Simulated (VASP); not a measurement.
# TiAu (Pm-3m) in VASP: a series of runs

TiAu is run at these levels: PBEsol; tasks: electric field gradients.

Program: VASP 6.6.1. These are calculated values, not measurements. Logs are shortened: lines on timing, memory, paths and dates and some standing lists are left out, and cuts for length are marked.

### Step 1. The cell of the first run

It takes space group Pm-3m (No. 221, cubic). The conventional cell has a = 3.276 Å, b = 3.276 Å, c = 3.276 Å, α = 90.00°, β = 90.00°, γ = 90.00°. Ti (site symmetry m-3m) has 8 Au at 2.84 Å and 6 Ti at 3.28 Å within 3.7 Å. Au (site symmetry m-3m) has 8 Ti at 2.84 Å and 6 Au at 3.28 Å within 3.7 Å.

### Step 2. Electric field gradients, PBEsol (17.57 Å³/atom)

The input, INCAR:

```
SYSTEM = TiAu
PREC     = Accurate       ! precision mode
ENCUT    = 520            ! plane-wave cutoff, eV
EDIFF    = 1E-8           ! SCF threshold, eV
ISMEAR   = -1             ! smearing method
SIGMA    = 0.08           ! smearing width, eV
LREAL    = .FALSE.        ! projectors in reciprocal space
LASPH    = .TRUE.         ! aspherical terms in the spheres
NELM     = 100            ! most SCF steps
ALGO     = Normal         ! electronic algorithm
ISIF     = 2              ! what is computed and relaxed
LWAVE    = .FALSE.        ! write WAVECAR
LCHARG   = .FALSE.        ! write CHGCAR
GGA      = PS             ! functional
LEFG     = .TRUE.       
NBANDS   = 18             ! bands
```

The input, KPOINTS:

```
Automatic mesh
0
G
  10 10 10
  0 0 0
```

The input, POSCAR:

```
TiAu
1.0
    3.2755502969      0.0000000000      0.0000000000
    0.0000000000      3.2755502969      0.0000000000
    0.0000000000      0.0000000000      3.2755502969
Ti Au
1 1
Direct
    0.5000000000      0.5000000000      0.5000000000
    0.0000000000      0.0000000000      0.0000000000
```

Potentials or basis: VASP PAW PBE potentials, release 64 (Ti_sv, Au).

Run with:

```console
> cat potpaw_PBE.64/Ti_sv/POTCAR potpaw_PBE.64/Au/POTCAR > POTCAR
> mpirun -np 1 vasp_std > vasp.out
```

OUTCAR:

```text
SYSTEM = TiAu
   PREC = Accurate
   ENCUT = 520
   EDIFF = 1E-8
   ISMEAR = -1
   LREAL = .FALSE.
   LASPH = .TRUE.
   NELM = 100
   ISIF = 2
   GGA = PS

 ion  position               nearest neighbor table
   1  0.500  0.500  0.500-   2 2.84   2 2.84   2 2.84   2 2.84   2 2.84   2 2.84   2 2.84   2 2.84

   2  0.000  0.000  0.000-   1 2.84   1 2.84   1 2.84   1 2.84   1 2.84   1 2.84   1 2.84   1 2.84

  LATTYP: Found a simple cubic cell.
 ALAT       =     3.2755502969

  Lattice vectors:

 A1 = (   3.2755502969,   0.0000000000,   0.0000000000)
 A2 = (   0.0000000000,   3.2755502969,   0.0000000000)
 A3 = (   0.0000000000,   0.0000000000,   3.2755502969)

Analysis of symmetry for initial positions (statically):
=====================================================================
 Subroutine PRICEL returns:
 Original cell was already a primitive cell.

 Routine SETGRP: Setting up the symmetry group for a
 simple cubic supercell.

 Subroutine GETGRP returns: Found 48 space group operations
 (whereof 48 operations were pure point group operations)
 out of a pool of 48 trial point group operations.

The static configuration has the point symmetry O_h .

Analysis of symmetry for dynamics (positions and initial velocities):
=====================================================================
 Subroutine PRICEL returns:
 Original cell was already a primitive cell.

 Routine SETGRP: Setting up the symmetry group for a
 simple cubic supercell.

 Subroutine GETGRP returns: Found 48 space group operations
 (whereof 48 operations were pure point group operations)
 out of a pool of 48 trial point group operations.

The dynamic configuration has the point symmetry O_h .

 Subroutine INISYM returns: Found 48 space group operations
 (whereof 48 operations are pure point group operations),
 and found     1 'primitive' translations

----------------------------------------------------------------------------------------

                                     Primitive cell

  volume of cell :      35.1441

  direct lattice vectors                    reciprocal lattice vectors
     3.275550297  0.000000000  0.000000000     0.305292213  0.000000000  0.000000000
     0.000000000  3.275550297  0.000000000     0.000000000  0.305292213  0.000000000
     0.000000000  0.000000000  3.275550297     0.000000000  0.000000000  0.305292213

  length of vectors
     3.275550297  3.275550297  3.275550297     0.305292213  0.305292213  0.305292213

  position of ions in fractional coordinates (direct lattice)
     0.500000000  0.500000000  0.500000000
     0.000000000  0.000000000  0.000000000

  ion indices of the primitive-cell ions
   primitive index   ion index
                 1           1
                 2           2

----------------------------------------------------------------------------------------

 KPOINTS: Automatic mesh

Automatic generation of k-mesh.
 Grid dimensions read from file:
 generate k-points for:   10   10   10

 Generating k-lattice:

  Cartesian coordinates                     Fractional coordinates (reciprocal lattice)
     0.030529221  0.000000000  0.000000000     0.100000000  0.000000000  0.000000000
     0.000000000  0.030529221  0.000000000     0.000000000  0.100000000  0.000000000
     0.000000000  0.000000000  0.030529221     0.000000000  0.000000000  0.100000000

  Length of vectors
     0.030529221  0.030529221  0.030529221

  Shift w.r.t. Gamma in fractional coordinates (k-lattice)
     0.000000000  0.000000000  0.000000000

 Subroutine IBZKPT returns following result:
 ===========================================

 Found     56 irreducible k-points:

 Following reciprocal coordinates:
            Coordinates               Weight
  0.000000  0.000000  0.000000      1.000000
  0.100000  0.000000  0.000000      6.000000
  0.200000  0.000000  0.000000      6.000000
  0.300000  0.000000  0.000000      6.000000
  0.400000  0.000000  0.000000      6.000000
  0.500000  0.000000  0.000000      3.000000
[... 16 lines left out ...]
  0.200000  0.100000  0.100000     24.000000
  0.300000  0.100000  0.100000     24.000000
 [... further k-points ...]
   k-points           NKPTS =     56   k-points in BZ     NKDIM =     56   number of bands    NBANDS=     18
   number of dos      NEDOS =    301   number of ions     NIONS =      2
   total plane-waves  NPLWV =  13824
   dimension x,y,z NGX =    24 NGY =   24 NGZ =   24
   dimension x,y,z NGXF=    48 NGYF=   48 NGZF=   48
   ions per type =               1   1
   NGX,Y,Z   is equivalent  to a cutoff of  12.18, 12.18, 12.18 a.u.
   NGXF,Y,Z  is equivalent  to a cutoff of  24.36, 24.36, 24.36 a.u.
 SYSTEM =  TiAu
   PREC   = accura    normal or accurate (medium, high low for compatibility)
   ISTART =      0    job   : 0-new  1-cont  2-samecut
   ICHARG =      2    charge: 1-file 2-atom 10-const
   ISPIN  =      1    spin polarized calculation?
   LNONCOLLINEAR =      F non collinear calculations
   LSORBIT =      F    spin-orbit coupling
   LASPH  =      T    aspherical Exc in radial PAW
   ENCUT  =  520.0 eV  38.22 Ry    6.18 a.u.   6.09  6.09  6.09*2*pi/ulx,y,z
   NELM   =    100;   NELMIN=  2; NELMDL= -5     # of ELM steps
   EDIFF  = 0.1E-07   stopping-criterion for ELM
   LREAL  =      F    real-space projection
   EDIFFG = 0.1E-06   stopping-criterion for IOM
   NSW    =      0    number of steps for IOM
   IBRION =     -1    ionic relax: 0-MD 1-quasi-New 2-CG
   NFREE  =      0    steps in history (QN), initial steepest desc. (CG)
   ISIF   =      2    stress and relaxation
   ISYM   =      2    0-nonsym 1-usesym 2-fastsym
   POTIM  = 0.5000    time-step for ionic-motion
   TEBEG  =    0.0;   TEEND  =   0.0 temperature during run
   PSTRESS=    0.0 pullay stress
   NELECT =      23.0000    total number of electrons
   NUPDOWN=      -1.0000    fix difference up-down
   EMIN   =  10.00;   EMAX   =-10.00  energy-range for DOS
   EFERMI =   0.00;   METHOD = LEGACY
   ISMEAR =    -1;   SIGMA  =   0.08  broadening in eV -4-tet -1-fermi 0-gaus
   EFERMI_NEDOS =   21; number of points for ismear=-14 and -15
   IALGO  =     38    algorithm
   IMIX   =      4    mixing-type and parameters
     AMIX     =   0.40;   BMIX     =  1.00
     AMIX_MAG =   1.60;   BMIX_MAG =  1.00
  volume/ion in A,a.u.               =      17.57       118.58
  Fermi-wavevector in a.u.,A,eV,Ry     =   1.421346  2.685955 27.486826  2.020225
  Thomas-Fermi vector in A             =   2.542165
   LORBIT       =      0    0 simple, 1 ext, 2 COOP (PROOUT), +10 PAW based schemes
   GGA     = PS    functional components
   LHFCALC =     F    Hartree Fock is set to
   AEXX    =    0.0000 exact exchange contribution
   IVDW    =     0    specifies the selected vdW correction
   LEPSILON=     F    determine dielectric tensor
   LRPA    =     F    only Hartree local field effects (RPA)
 non-spin polarized calculation
  energy-cutoff  :      520.00
  volume of cell :       35.14
 maximum number of plane-waves:       968
   NGX = 13   NGY = 13   NGZ = 13

 number of electron      23.0000006 magnetization

 Free energy of the ion-electron system (eV)
  ---------------------------------------------------
  ext. energy  EPLUGINS =         0.00000000
  ---------------------------------------------------
  free energy    TOTEN  =       -12.93017607 eV

  energy without entropy =      -12.85638224  energy(sigma->0) =      -12.89327916

 E-fermi :   8.8906     XC(G=0): -12.1544

 val. band max:        8.8870085145   @ k =   0.3000   0.3000   0.2000
 cond. band min:       8.9072854795   @ k =   0.5000   0.2000   0.2000
 fundamental gap:      0.0202769651
 Fermi energy:         8.8906268169

 k-point     1 :       0.0000    0.0000    0.0000
  band No.  band energies     occupation
      1     -48.3953      2.00000
      2     -24.6700      2.00000
      3     -24.6700      2.00000
      4     -24.6700      2.00000
      5       0.3505      2.00000
      6       2.8250      2.00000
[... 10 lines left out ...]
     17      15.5020      0.00000
     18      15.5020      0.00000

 k-point     2 :       0.1000    0.0000    0.0000
  band No.  band energies     occupation
      1     -48.3943      2.00000
      2     -24.6817      2.00000
      3     -24.6693      2.00000
      4     -24.6693      2.00000
      5       0.5215      2.00000
      6       2.8740      2.00000
[... 10 lines left out ...]
     17      15.9622      0.00000
     18      15.9622      0.00000

 k-point     3 :       0.2000    0.0000    0.0000
  band No.  band energies     occupation
      1     -48.3918      2.00000
      2     -24.7121      2.00000
      3     -24.6676      2.00000
      4     -24.6676      2.00000
      5       1.0056      2.00000
      6       3.0085      2.00000
[... 10 lines left out ...]
     17      17.1229      0.00000
     18      17.1229      0.00000

 k-point     4 :       0.3000    0.0000    0.0000
  band No.  band energies     occupation
      1     -48.3887      2.00000
      2     -24.7494      2.00000
      3     -24.6654      2.00000
      4     -24.6654      2.00000
      5       1.6899      2.00000
      6       3.1897      2.00000
[... 375 lines left out ...]
      4     -24.6791      2.00000
      5       0.8544      2.00000
      6       3.0399      2.00000
[... 10 lines left out ...]
     17      15.4647      0.00000
     18      15.4647      0.00000

 k-point    23 :       0.2000    0.1000    0.1000
  band No.  band energies     occupation
      1     -48.3900      2.00000
      2     -24.7100      2.00000
      3     -24.6783      2.00000
      4     -24.6773      2.00000
      5       1.3181      2.00000
      6       3.1582      2.00000
[... 10 lines left out ...]
     17      16.1759      0.00000
     18      16.5403      0.00000

 k-point    24 :       0.3000    0.1000    0.1000
  band No.  band energies     occupation
      1     -48.3869      2.00000
      2     -24.7465      2.00000
      3     -24.6753      2.00000
      4     -24.6750      2.00000
      5       1.9596      2.00000
      6       3.3176      2.00000
[... 10 lines left out ...]
     17      17.2347      0.00000
     18      17.9202      0.00000

 [... further k-points ...]
[... 5 lines left out ...]
  --------------------------------------------------------------------------------------
  -------------------------------------------------------------------------------------
  Total       -1.6408813     -1.6408813     -1.6408813      0.0000000     -0.0000000      0.0000000
  in kB      -74.8057427    -74.8057427    -74.8057427      0.0000000     -0.0000000      0.0000000
  external PRESSURE =     -74.8057427 kB  Pullay stress =       0.0000000 kB

 VOLUME and BASIS-vectors are now :
 -----------------------------------------------------------------------------
  energy-cutoff  :      520.00
  volume of cell :       35.14
      direct lattice vectors                 reciprocal lattice vectors
     3.275550297  0.000000000  0.000000000     0.305292213  0.000000000  0.000000000
     0.000000000  3.275550297  0.000000000     0.000000000  0.305292213  0.000000000
     0.000000000  0.000000000  3.275550297     0.000000000  0.000000000  0.305292213

 POSITION                                       TOTAL-FORCE (eV/Angst)
 -----------------------------------------------------------------------------------
      1.63778      1.63778      1.63778         0.000000      0.000000      0.000000
      0.00000      0.00000      0.00000         0.000000      0.000000      0.000000
 -----------------------------------------------------------------------------------
    total drift:                                0.000000      0.000000     -0.000000

  FREE ENERGIE OF THE ION-ELECTRON SYSTEM (eV)
  ---------------------------------------------------
  free  energy   TOTEN  =       -12.9301760718 eV

  energy  without entropy=      -12.8563822419  energy(sigma->0) =      -12.89327916

 Electric field gradients (V/A^2)
---------------------------------------------------------------------
 ion       V_xx      V_yy      V_zz      V_xy      V_xz      V_yz
---------------------------------------------------------------------
   1      -0.000    -0.000     0.000     0.000    -0.000     0.000
   2       0.000     0.000     0.000     0.000    -0.000    -0.000
---------------------------------------------------------------------

 Electric field gradients after diagonalization (V/A^2)
 (convention: |V_zz| > |V_xx| > |V_yy|)
----------------------------------------------------------------------
 ion       V_xx      V_yy      V_zz     asymmetry (V_yy - V_xx)/ V_zz
----------------------------------------------------------------------
   1      -0.000    -0.000     0.000       0.321
   2       0.000     0.000     0.000      -0.343
----------------------------------------------------------------------

           NMR quadrupolar parameters

 Cq : quadrupolar parameter    Cq=e*Q*V_zz/h
 eta: asymmetry parameters     (V_yy - V_xx)/ V_zz
 Q  : nuclear electric quadrupole moment in mb (millibarn)
----------------------------------------------------------------------
 ion       Cq(MHz)       eta       Q (mb)
----------------------------------------------------------------------
   1       0.000       0.321       1.000
   2       0.000      -0.343       1.000
----------------------------------------------------------------------
```

Wall time 33 s (1 thread of Intel Xeon Platinum 8259CL at 2.50GHz (Skylake/Cascade Lake), shared host); peak memory 0.16 GiB.

Results:

| Property | Result |
| --- | --- |
| Free energy | -12.9302 eV |
| Pressure | -7.5 GPa |
| Band gap on the k mesh | zero (an odd number of electrons rules out a gap without spin polarisation) |
| Largest electric field gradient by atom | zero within the noise of the run |

Caveat: the pressure is far from zero, so the cell isn’t at rest at this level; the potentials were made for another functional, which shifts forces and pressure; spin-orbit coupling is left out, which moves the levels of the heavy elements.

(Part 1 of 3 ends here.)
